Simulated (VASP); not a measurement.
# SnO₂: G0W0 on PBE, by k mesh

SnO₂, sheet, 3 atoms in the cell. PBE, GW; PAW potentials O_GW, Sn_d_GW (PBE set).

| k mesh | Quasiparticle gap on the mesh (eV) | Gap of the starting point on the mesh (eV) | Quasiparticle gap at the zone centre (eV) | Starting gap at the zone centre (eV) | Correction of the gap between the band edges on the mesh (eV) |
|---|---|---|---|---|---|
| 3 × 3 × 1 | 4.90 | 2.66 | 5.39 | 3.09 | 2.24 |
| 9 × 9 × 1 | 4.55 | 2.56 | 5.19 | 3.10 | 2.00 |
| 12 × 12 × 1 | 4.49 | 2.55 | 5.13 | 3.10 | 1.94 |

Limits: spin-orbit coupling is left out, which changes the gap somewhat with Sn; the sum over empty states is short: their number is 0.6 times that of the plane waves under the response cutoff; row 1: the gaps are those between levels on the 3 × 3 × 1 mesh, and the dielectric constant is that of this mesh, not the crystal's own; the mesh is coarse, so gaps may be off by 0.1 eV or more; the cell has 9 Å of vacuum and the Coulomb term isn't truncated, so periodic images screen the sheet, and a lone sheet's gap is wider.

## Input of the first row

INCAR.step1:
```
  PREC = Accurate
  ENCUT = 500
  ISMEAR = 0
  SIGMA = 0.05
  LASPH = True
  LREAL = False
  GGA = PE
  ALGO = Normal
  EDIFF = 1E-8
  NELM = 150
  LWAVE = True
  LCHARG = False
```

INCAR.step2, as INCAR.step1 but for:
```
- ALGO = Normal
- NELM = 150
+ ALGO = Exact
+ NELM = 1
+ ISTART = 1
+ NBANDS = 108
+ LOPTICS = True
```

INCAR.step3:
```
  PREC = Accurate
  ENCUT = 500
  ISMEAR = 0
  SIGMA = 0.05
  LASPH = True
  LREAL = False
  GGA = PE
  ALGO = EVGW0
  NBANDS = 108
  NBANDSGW = 17
  ENCUTGW = 80
  NOMEGA = 96
  PRECFOCK = Fast
  ISTART = 1
  LWAVE = False
  LCHARG = False
  NELMGW = 1
  OMEGAMAX = 20
```

KPOINTS:
```
k-points
0
Gamma
  3 3 1
```

POSCAR:
```
SnO2
1.0
    3.2341861505      0.0000000000      0.0000000000
    1.6170930752      2.8008873668      0.0000000000
    0.0000000000      0.0000000000     11.0307466735
O Sn
2 1
Direct
    0.0000000000      0.0000000000      0.4079506250
    0.6666666667      0.6666666667      0.5920493750
    0.3333333333      0.3333333333      0.5000000000
```

Commands (each step's output is kept before the next begins):
```
cat potpaw_PBE.64/O_GW/POTCAR potpaw_PBE.64/Sn_d_GW/POTCAR > POTCAR
cp INCAR.step1 INCAR
mpirun -np 4 vasp_std > vasp.out
cp INCAR.step2 INCAR
mpirun -np 4 vasp_std > vasp.out
cp INCAR.step3 INCAR
mpirun -np 4 vasp_std > vasp.out
```

Changes of the last row against the first:
```
(all steps)
+ KPAR = 4
(KPOINTS)
-  3 3 1
+  12 12 1
```

VASP 6.6.1 took 44 s on 4 cores (Intel Xeon Platinum 8488C (Sapphire Rapids)), a shared host.
